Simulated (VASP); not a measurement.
# TlIO3 (R3m) in VASP: further runs, part 2 of 2

VASP 6.6.1. The steps go on from the part before.

### 3 Single point, PBEsol

Input file INCAR:

```
PREC = Accurate ; ENCUT = 520
EDIFF = 1E-6 ; ISMEAR = 0
SIGMA = 0.01 ; LREAL = False
LASPH = True ; NELM = 100
ALGO = Normal ; ISIF = 2
LWAVE = False ; LCHARG = False
GGA = PS ; NBANDS = 27
```

Input file KPOINTS:

```
Automatic mesh
0
Gamma
  3 3 3
```

Input file POSCAR:

```
TlIO3
1.0
    4.5042190000      0.0000000000      0.0000000000
    0.0961314491      4.5031930388      0.0000000000
    0.0961314491      0.0941011945      4.5022097363
Tl I O
1 1 3
Direct
    0.0087510000      0.0087510000      0.0087510000
    0.5018670000      0.5018670000      0.5018670000
    0.9032880000      0.4618970000      0.4618970000
    0.4618970000      0.9032880000      0.4618970000
    0.4618970000      0.4618970000      0.9032880000
```

Potentials or basis: VASP PAW PBE potentials, release 64 (Tl_d, I, O).

Command:

```sh
> cat potpaw_PBE.64/Tl_d/POTCAR potpaw_PBE.64/I/POTCAR potpaw_PBE.64/O/POTCAR > POTCAR
> mpirun -np 1 vasp_std > vasp.out
```

OUTCAR:

```text
PREC = Accurate
   ENCUT = 520
   EDIFF = 1E-6
   ISMEAR = 0
   LREAL = False
   LASPH = True
   NELM = 100
   ISIF = 2
   GGA = PS

 ion  position               nearest neighbor table
   1  0.009  0.009  0.009-   4 2.94   3 2.94   5 2.94
   2  0.502  0.502  0.502-   5 1.82   3 1.82   4 1.82   5 2.72   3 2.72   4 2.72
   3  0.903  0.462  0.462-   2 1.82   2 2.72   1 2.94
   4  0.462  0.903  0.462-   2 1.82   2 2.72   1 2.94
   5  0.462  0.462  0.903-   2 1.82   2 2.72   1 2.94

  LATTYP: Found a trigonal (rhomboedric) cell.
 ALAT       =     4.5042190000
 COS(alpha) =     0.0213425344

  Lattice vectors:

 A1 = (   4.5042190000,   0.0000000000,   0.0000000000)
 A2 = (   0.0961314491,   4.5031930388,   0.0000000000)
 A3 = (   0.0961314491,   0.0941011945,   4.5022097363)

Analysis of symmetry for initial positions (statically):
=====================================================================
 Subroutine PRICEL returns:
 Original cell was already a primitive cell.

 Routine SETGRP: Setting up the symmetry group for a
 trigonal (rhombohedral) supercell.

 Subroutine GETGRP returns: Found  6 space group operations
 (whereof  6 operations were pure point group operations)
 out of a pool of 12 trial point group operations.

The static configuration has the point symmetry C_3v.

Analysis of symmetry for dynamics (positions and initial velocities):
=====================================================================
 Subroutine PRICEL returns:
 Original cell was already a primitive cell.

 Routine SETGRP: Setting up the symmetry group for a
 trigonal (rhombohedral) supercell.

 Subroutine GETGRP returns: Found  6 space group operations
 (whereof  6 operations were pure point group operations)
 out of a pool of 12 trial point group operations.

The dynamic configuration has the point symmetry C_3v.

 Subroutine INISYM returns: Found  6 space group operations
 (whereof  6 operations are pure point group operations),
 and found     1 'primitive' translations

----------------------------------------------------------------------------------------

                                     Primitive cell

  volume of cell :      91.3200

  direct lattice vectors                    reciprocal lattice vectors
     4.504219000  0.000000000  0.000000000     0.222014072 -0.004739423 -0.004641398
     0.096131449  4.503193039  0.000000000     0.000000000  0.222064653 -0.004641398
     0.096131449  0.094101194  4.502209736     0.000000000  0.000000000  0.222113153

  length of vectors
     4.504219000  4.504219000  4.504219000     0.222113153  0.222113153  0.222113153

  position of ions in fractional coordinates (direct lattice)
     0.008751000  0.008751000  0.008751000
     0.501867000  0.501867000  0.501867000
     0.903288000  0.461897000  0.461897000
     0.461897000  0.903288000  0.461897000
     0.461897000  0.461897000  0.903288000

  ion indices of the primitive-cell ions
   primitive index   ion index
                 1           1
                 2           2
                 3           3
                 4           4
                 5           5

----------------------------------------------------------------------------------------

 KPOINTS: Automatic mesh

Automatic generation of k-mesh.
 Grid dimensions read from file:
 generate k-points for:    3    3    3

 Generating k-lattice:

  Cartesian coordinates                     Fractional coordinates (reciprocal lattice)
     0.074004691 -0.001579808 -0.001547133     0.333333333  0.000000000 -0.000000000
     0.000000000  0.074021551 -0.001547133     0.000000000  0.333333333  0.000000000
     0.000000000  0.000000000  0.074037718     0.000000000  0.000000000  0.333333333

  Length of vectors
     0.074037718  0.074037718  0.074037718

  Shift w.r.t. Gamma in fractional coordinates (k-lattice)
     0.000000000  0.000000000  0.000000000

 Subroutine IBZKPT returns following result:
 ===========================================

 Found      6 irreducible k-points:

 Following reciprocal coordinates:
            Coordinates               Weight
  0.000000  0.000000  0.000000      1.000000
  0.333333  0.000000  0.000000      6.000000
  0.333333  0.333333  0.000000      6.000000
 -0.333333  0.333333 -0.000000      6.000000
  0.333333  0.333333  0.333333      2.000000
 -0.333333  0.333333  0.333333      6.000000
   k-points           NKPTS =      6   k-points in BZ     NKDIM =      6   number of bands    NBANDS=     27
   number of dos      NEDOS =    301   number of ions     NIONS =      5
   total plane-waves  NPLWV =  46656
   dimension x,y,z NGX =    36 NGY =   36 NGZ =   36
   dimension x,y,z NGXF=    72 NGYF=   72 NGZF=   72
   ions per type =               1   1   3
   NGX,Y,Z   is equivalent  to a cutoff of  13.29, 13.29, 13.29 a.u.
   NGXF,Y,Z  is equivalent  to a cutoff of  26.57, 26.57, 26.57 a.u.
 SYSTEM =  unknown system
   PREC   = accura    normal or accurate (medium, high low for compatibility)
   ISTART =      0    job   : 0-new  1-cont  2-samecut
   ICHARG =      2    charge: 1-file 2-atom 10-const
   ISPIN  =      1    spin polarized calculation?
   LNONCOLLINEAR =      F non collinear calculations
   LSORBIT =      F    spin-orbit coupling
   LASPH  =      T    aspherical Exc in radial PAW
   ENCUT  =  520.0 eV  38.22 Ry    6.18 a.u.   8.37  8.37  8.37*2*pi/ulx,y,z
   NELM   =    100;   NELMIN=  2; NELMDL= -5     # of ELM steps
   EDIFF  = 0.1E-05   stopping-criterion for ELM
   LREAL  =      F    real-space projection
   EDIFFG = 0.1E-04   stopping-criterion for IOM
   NSW    =      0    number of steps for IOM
   IBRION =     -1    ionic relax: 0-MD 1-quasi-New 2-CG
   NFREE  =      0    steps in history (QN), initial steepest desc. (CG)
   ISIF   =      2    stress and relaxation
   ISYM   =      2    0-nonsym 1-usesym 2-fastsym
   POTIM  = 0.5000    time-step for ionic-motion
   TEBEG  =    0.0;   TEEND  =   0.0 temperature during run
   PSTRESS=    0.0 pullay stress
   NELECT =      38.0000    total number of electrons
   NUPDOWN=      -1.0000    fix difference up-down
   EMIN   =  10.00;   EMAX   =-10.00  energy-range for DOS
   EFERMI =   0.00;   METHOD = LEGACY
   ISMEAR =     0;   SIGMA  =   0.01  broadening in eV -4-tet -1-fermi 0-gaus
   EFERMI_NEDOS =   21; number of points for ismear=-14 and -15
   IALGO  =     38    algorithm
   IMIX   =      4    mixing-type and parameters
     AMIX     =   0.40;   BMIX     =  1.00
     AMIX_MAG =   1.60;   BMIX_MAG =  1.00
  volume/ion in A,a.u.               =      18.26       123.25
  Fermi-wavevector in a.u.,A,eV,Ry     =   1.222215  2.309651 20.324496  1.493808
  Thomas-Fermi vector in A             =   2.357369
   LORBIT       =      0    0 simple, 1 ext, 2 COOP (PROOUT), +10 PAW based schemes
   GGA     = PS    functional components
   LHFCALC =     F    Hartree Fock is set to
   AEXX    =    0.0000 exact exchange contribution
   IVDW    =     0    specifies the selected vdW correction
   LEPSILON=     F    determine dielectric tensor
   LRPA    =     F    only Hartree local field effects (RPA)
 non-spin polarized calculation
 Gauss-broadening in eV      SIGMA  =   0.01
  energy-cutoff  :      520.00
  volume of cell :       91.32
 maximum number of plane-waves:      2469
 NGX is ok and might be reduce to    36
   NGX = 17   NGY = 17   NGZ = 17

 number of electron      37.9999996 magnetization

 Free energy of the ion-electron system (eV)
  ---------------------------------------------------
  ext. energy  EPLUGINS =         0.00000000
  ---------------------------------------------------
  free energy    TOTEN  =       -22.88076743 eV

  energy without entropy =      -22.88076743  energy(sigma->0) =      -22.88076743

 E-fermi :   2.7389     XC(G=0):  -9.7733

 val. band max:        2.6890291138   @ k =   0.3333   0.3333   0.3333
 cond. band min:       6.6852318754   @ k =   0.3333   0.3333   0.3333
 fundamental gap:      3.9962027616
 Fermi energy:         2.7389249067

 k-point     1 :       0.0000    0.0000    0.0000
  band No.  band energies     occupation
      1     -17.1684      2.00000
      2     -14.0582      2.00000
      3     -14.0582      2.00000
      4      -6.2889      2.00000
      5      -6.0029      2.00000
      6      -6.0029      2.00000
[... 169 lines left out ...]
     26      14.7538      0.00000
     27      15.1113      0.00000

------------------------ aborting loop because EDIFF is reached ----------------------------------------

  FORCE on cell =-STRESS in cart. coord.  units (eV):
  Direction    XX          YY          ZZ          XY          YZ          ZX
  --------------------------------------------------------------------------------------
  -------------------------------------------------------------------------------------
  Total        0.1833059      0.1886690      0.1937028     -0.1256148     -0.1204187     -0.1230167
  in kB        3.2160384      3.3101321      3.3984478     -2.2038675     -2.1127035     -2.1582856
  external PRESSURE =       3.3082061 kB  Pullay stress =       0.0000000 kB

 VOLUME and BASIS-vectors are now :
 -----------------------------------------------------------------------------
  energy-cutoff  :      520.00
  volume of cell :       91.32
      direct lattice vectors                 reciprocal lattice vectors
     4.504219000  0.000000000  0.000000000     0.222014072 -0.004739423 -0.004641398
     0.096131449  4.503193039  0.000000000     0.000000000  0.222064653 -0.004641398
     0.096131449  0.094101194  4.502209736     0.000000000  0.000000000  0.222113153

 POSITION                                       TOTAL-FORCE (eV/Angst)
 -----------------------------------------------------------------------------------
      0.04110      0.04023      0.03940         0.020928      0.020486      0.020062
      2.35701      2.30723      2.25951        -0.495256     -0.484796     -0.474769
      4.15741      2.12348      2.07956         0.640977     -0.097027     -0.095020
      2.21172      4.11115      2.07956        -0.083325      0.642902     -0.095020
      2.21172      2.16501      4.06679        -0.083325     -0.081565      0.644747
 -----------------------------------------------------------------------------------
    total drift:                                0.000331      0.000324      0.000315

  FREE ENERGIE OF THE ION-ELECTRON SYSTEM (eV)
  ---------------------------------------------------
  free  energy   TOTEN  =       -22.8807674322 eV

  energy  without entropy=      -22.8807674322  energy(sigma->0) =      -22.88076743
```

It took 21 s on 1 thread of AMD EPYC 7R43 (Zen 3), shared host; peak memory 0.18 GiB.

Results:

- Free energy: -22.8808 eV
- Pressure: 0.3 GPa
- Largest force: 0.840 eV/Å
- Band gap on the k mesh: 4.00 eV, direct

Forces on the atoms (eV/Å):
```
Tl   0.021  0.020  0.020
I   -0.495 -0.485 -0.475
O    0.641 -0.097 -0.095
O   -0.083  0.643 -0.095
O   -0.083 -0.082  0.645
```

Stress tensor (GPa, compression positive):
```
 0.32 -0.22 -0.22
-0.22  0.33 -0.21
-0.22 -0.21  0.34
```

Caveat: the k points lie up to 0.47 Å⁻¹ apart; the PAW data sets were made with another functional, which shifts forces and pressure a little; spin-orbit coupling is left out, which moves the levels of the heavy elements.

### 4 Single point, PBEsol

Input file INCAR:

```
SYSTEM = TlIO3
PREC = Accurate
ENCUT = 520
EDIFF = 1E-6
ISMEAR = 0
SIGMA = 0.01
LREAL = .False.
LASPH = .True.
NELM = 80
ALGO = Normal
ISIF = 2
LWAVE = .False.
LCHARG = .False.
GGA = PS
NBANDS = 27
```

Input file KPOINTS:

```
Automatic mesh
0
Gamma
  4 4 4
  0 0 0
```

POSCAR is that of step 3.

Command:

```sh
> cat potpaw_PBE.64/Tl_d/POTCAR potpaw_PBE.64/I/POTCAR potpaw_PBE.64/O/POTCAR > POTCAR
> mpirun -np 1 vasp_std > vasp.out
```

It took 36 s on 1 thread of AMD EPYC 7R43 (Zen 3), shared host; peak memory 0.18 GiB.

The run converged. Its results:

```
Free energy            : -22.8262 eV
Pressure               : 0.6 GPa
Largest force          : 0.713 eV/Å
Band gap on the k mesh : 2.70 eV, direct
```

Forces in eV/Å, atoms in the order of the input:
```
Tl   0.021  0.021  0.021
I   -0.420 -0.411 -0.403
O    0.512 -0.068 -0.066
O   -0.057  0.514 -0.066
O   -0.057 -0.056  0.515
```

Stress tensor (GPa, compression positive):
```
 0.54 -0.22 -0.21
-0.22  0.55 -0.21
-0.21 -0.21  0.56
```

Levels at points of the mesh, in eV from the valence-band top:
```tsv
k point	band 17	band 18	band 19	band 20	band 21	band 22
(0.00, 0.00, 0.00)	-1.44	-1.38	-1.08	6.42	6.71	6.71
(0.50, 0.00, 0.00)	-1.10	-1.06	-0.19	3.94	4.33	6.28
(0.50, 0.50, 0.00)	-0.82	-0.69	-0.23	3.40	3.97	5.48
(0.50, 0.50, 0.50)	-0.94	-0.57	0.00	2.70	2.70	3.68
```

Caveat: the PAW data sets were made with another functional, which shifts forces and pressure a little; spin-orbit coupling is left out, which moves the levels of the heavy elements.

### 5 Single point, PBEsol

Input file INCAR:

```
SYSTEM = TlIO3
PREC     = Accurate       ! precision mode
ENCUT    = 520            ! plane-wave cutoff, eV
EDIFF    = 1E-7           ! SCF threshold, eV
ISMEAR   = 0              ! smearing method
SIGMA    = 0.01           ! smearing width, eV
LREAL    = .FALSE.        ! projectors in reciprocal space
LASPH    = .TRUE.         ! aspherical terms in the spheres
NELM     = 100            ! most SCF steps
ALGO     = Normal         ! electronic algorithm
ISIF     = 2              ! what is computed and relaxed
LWAVE    = .FALSE.        ! write WAVECAR
LCHARG   = .FALSE.        ! write CHGCAR
GGA      = PS             ! functional
NBANDS   = 27             ! bands
```

Input file KPOINTS:

```
regular mesh
0
G
  5 5 5
  0 0 0
```

POSCAR is that of step 4.

Potentials or basis: VASP PAW PBE potentials, release 64 (Tl_d, I, O).

Command:

```sh
> cat potpaw_PBE.64/Tl_d/POTCAR potpaw_PBE.64/I/POTCAR potpaw_PBE.64/O/POTCAR > POTCAR
> mpirun -np 1 vasp_std > vasp.out
```

OUTCAR:

```text
SYSTEM = TlIO3
   PREC = Accurate
   ENCUT = 520
   EDIFF = 1E-7
   ISMEAR = 0
   LREAL = .FALSE.
   LASPH = .TRUE.
   NELM = 100
   ISIF = 2
   GGA = PS

 ion  position               nearest neighbor table
   1  0.009  0.009  0.009-   4 2.94   3 2.94   5 2.94
   2  0.502  0.502  0.502-   5 1.82   3 1.82   4 1.82   5 2.72   3 2.72   4 2.72
   3  0.903  0.462  0.462-   2 1.82   2 2.72   1 2.94
   4  0.462  0.903  0.462-   2 1.82   2 2.72   1 2.94
   5  0.462  0.462  0.903-   2 1.82   2 2.72   1 2.94

  LATTYP: Found a trigonal (rhomboedric) cell.
 ALAT       =     4.5042190000
 COS(alpha) =     0.0213425344

  Lattice vectors:

 A1 = (   4.5042190000,   0.0000000000,   0.0000000000)
 A2 = (   0.0961314491,   4.5031930388,   0.0000000000)
 A3 = (   0.0961314491,   0.0941011945,   4.5022097363)

Analysis of symmetry for initial positions (statically):
=====================================================================
 Subroutine PRICEL returns:
 Original cell was already a primitive cell.

 Routine SETGRP: Setting up the symmetry group for a
 trigonal (rhombohedral) supercell.

[... 167 lines left out ...]
 E-fermi :   3.0158     XC(G=0):  -9.7723

 val. band max:        2.8964809781   @ k =  -0.4000   0.4000   0.4000
 cond. band min:       6.0791539024   @ k =   0.4000   0.4000   0.4000
 fundamental gap:      3.1826729243
 Fermi energy:         3.0157731937

 k-point     1 :       0.0000    0.0000    0.0000
  band No.  band energies     occupation
      1     -17.1634      2.00000
      2     -14.0541      2.00000
      3     -14.0541      2.00000
      4      -6.2814      2.00000
      5      -6.0025      2.00000
      6      -6.0025      2.00000
[... 559 lines left out ...]
     26      15.0818      0.00000
     27      15.6523      0.00000

------------------------ aborting loop because EDIFF is reached ----------------------------------------

  FORCE on cell =-STRESS in cart. coord.  units (eV):
  Direction    XX          YY          ZZ          XY          YZ          ZX
  --------------------------------------------------------------------------------------
  -------------------------------------------------------------------------------------
  Total        0.2827337      0.2880011      0.2929450     -0.1233729     -0.1182695     -0.1208212
  in kB        4.9604649      5.0528793      5.1396188     -2.1645350     -2.0749980     -2.1197665
  external PRESSURE =       5.0509876 kB  Pullay stress =       0.0000000 kB

 VOLUME and BASIS-vectors are now :
 -----------------------------------------------------------------------------
  energy-cutoff  :      520.00
  volume of cell :       91.32
      direct lattice vectors                 reciprocal lattice vectors
     4.504219000  0.000000000  0.000000000     0.222014072 -0.004739423 -0.004641398
     0.096131449  4.503193039  0.000000000     0.000000000  0.222064653 -0.004641398
     0.096131449  0.094101194  4.502209736     0.000000000  0.000000000  0.222113153

 POSITION                                       TOTAL-FORCE (eV/Angst)
 -----------------------------------------------------------------------------------
      0.04110      0.04023      0.03940         0.021431      0.020978      0.020544
      2.35701      2.30723      2.25951        -0.434479     -0.425303     -0.416506
      4.15741      2.12348      2.07956         0.541270     -0.075680     -0.074115
      2.21172      4.11115      2.07956        -0.064111      0.542762     -0.074115
      2.21172      2.16501      4.06679        -0.064111     -0.062757      0.544192
 -----------------------------------------------------------------------------------
    total drift:                                0.000128      0.000125      0.000121

  FREE ENERGIE OF THE ION-ELECTRON SYSTEM (eV)
  ---------------------------------------------------
  free  energy   TOTEN  =       -22.8349864703 eV

  energy  without entropy=      -22.8349864703  energy(sigma->0) =      -22.83498647
```

OSZICAR:

```text
N       E                     dE             d eps       ncg     rms          rms(c)
DAV:   1     0.229431573990E+03    0.22943E+03   -0.19516E+04  1034   0.128E+03
DAV:   2    -0.142640352022E+02   -0.24370E+03   -0.23614E+03  1275   0.295E+02
DAV:   3    -0.282849592752E+02   -0.14021E+02   -0.13927E+02  1139   0.695E+01
DAV:   4    -0.284309342279E+02   -0.14597E+00   -0.14588E+00  1160   0.782E+00
DAV:   5    -0.284329665163E+02   -0.20323E-02   -0.20322E-02  1158   0.898E-01    0.330E+01
DAV:   6    -0.229755982889E+02    0.54574E+01   -0.20574E+01  1074   0.281E+01    0.141E+01
DAV:   7    -0.228919733706E+02    0.83625E-01   -0.22147E+00  1074   0.833E+00    0.137E+01
DAV:   8    -0.228572312205E+02    0.34742E-01   -0.10900E-01  1163   0.202E+00    0.950E+00
DAV:   9    -0.228373778154E+02    0.19853E-01   -0.55545E-02  1232   0.159E+00    0.116E+00
DAV:  10    -0.228349503526E+02    0.24275E-02   -0.11843E-02  1101   0.651E-01    0.157E+00
DAV:  11    -0.228349733890E+02   -0.23036E-04   -0.12657E-03  1136   0.202E-01    0.968E-01
DAV:  12    -0.228350298538E+02   -0.56465E-04   -0.96469E-05  1129   0.568E-02    0.348E-01
DAV:  13    -0.228349877636E+02    0.42090E-04   -0.95162E-05  1197   0.647E-02    0.344E-02
DAV:  14    -0.228349886327E+02   -0.86902E-06   -0.12269E-05  1110   0.185E-02    0.236E-02
DAV:  15    -0.228349861011E+02    0.25316E-05   -0.99115E-06  1134   0.202E-02    0.420E-02
DAV:  16    -0.228349862950E+02   -0.19397E-06   -0.11125E-06  1110   0.626E-03    0.219E-02
DAV:  17    -0.228349864389E+02   -0.14383E-06   -0.28613E-08   609   0.100E-03    0.724E-03
DAV:  18    -0.228349864703E+02   -0.31465E-07   -0.18200E-08   570   0.822E-04
   1 F= -.22834986E+02 E0= -.22834986E+02  d E =-.426397E-65
```

Run time: 56 s. Hardware: 1 thread of AMD EPYC 7R43 (Zen 3), shared host; peak memory 0.19 GiB.

What came out:

```yaml
Free_energy: -22.8350 eV
Pressure: 0.5 GPa
Largest_force: 0.737 eV/Å
Band_gap_on_the_k_mesh: 3.18 eV, indirect (least direct gap 3.23 eV)
```

Forces in eV/Å, atoms in the order of the input:
```
Tl   0.021  0.021  0.021
I   -0.434 -0.425 -0.417
O    0.541 -0.076 -0.074
O   -0.064  0.543 -0.074
O   -0.064 -0.063  0.544
```

Levels at points of the mesh, in eV from the valence-band top:
| k point | band 16 | band 17 | band 18 | band 19 | band 20 | band 21 | band 22 | band 23 |
| --- | --- | --- | --- | --- | --- | --- | --- | --- |
| (0.00, 0.00, 0.00) | -1.36 | -1.36 | -1.30 | -1.00 | 6.51 | 6.79 | 6.79 | 7.17 |

Caveat: the PAW data sets were made with another functional, which shifts forces and pressure a little; spin-orbit coupling is left out, which moves the levels of the heavy elements. A k mesh can miss the band edges.

### 6 Summary

| k mesh | gap on the mesh (eV) | pressure (GPa) | largest force (eV/Å) |
| --- | --- | --- | --- |
| 2 × 2 × 2 | 2.67 | 1.6 | 0.11 |
| 3 × 3 × 3 | 4.00 | 0.3 | 0.84 |
| 4 × 4 × 4 | 2.70 | 0.6 | 0.71 |
| 5 × 5 × 5 | 3.18 | 0.5 | 0.74 |

Alike in all rows: task single point; level PBEsol; potentials or basis VASP PAW PBE potentials, release 64 (Tl_d, I, O); no spin polarisation; cell as given; cutoff (eV) 520; smearing gaussian 0.01 eV.

Caveats: some runs use coarse meshes; the PAW data sets were made with another functional, which shifts forces and pressure a little; spin-orbit coupling is left out, which moves the levels of the heavy elements.

Total energies depend on the potentials used, so only differences within one code and one set of settings carry meaning.
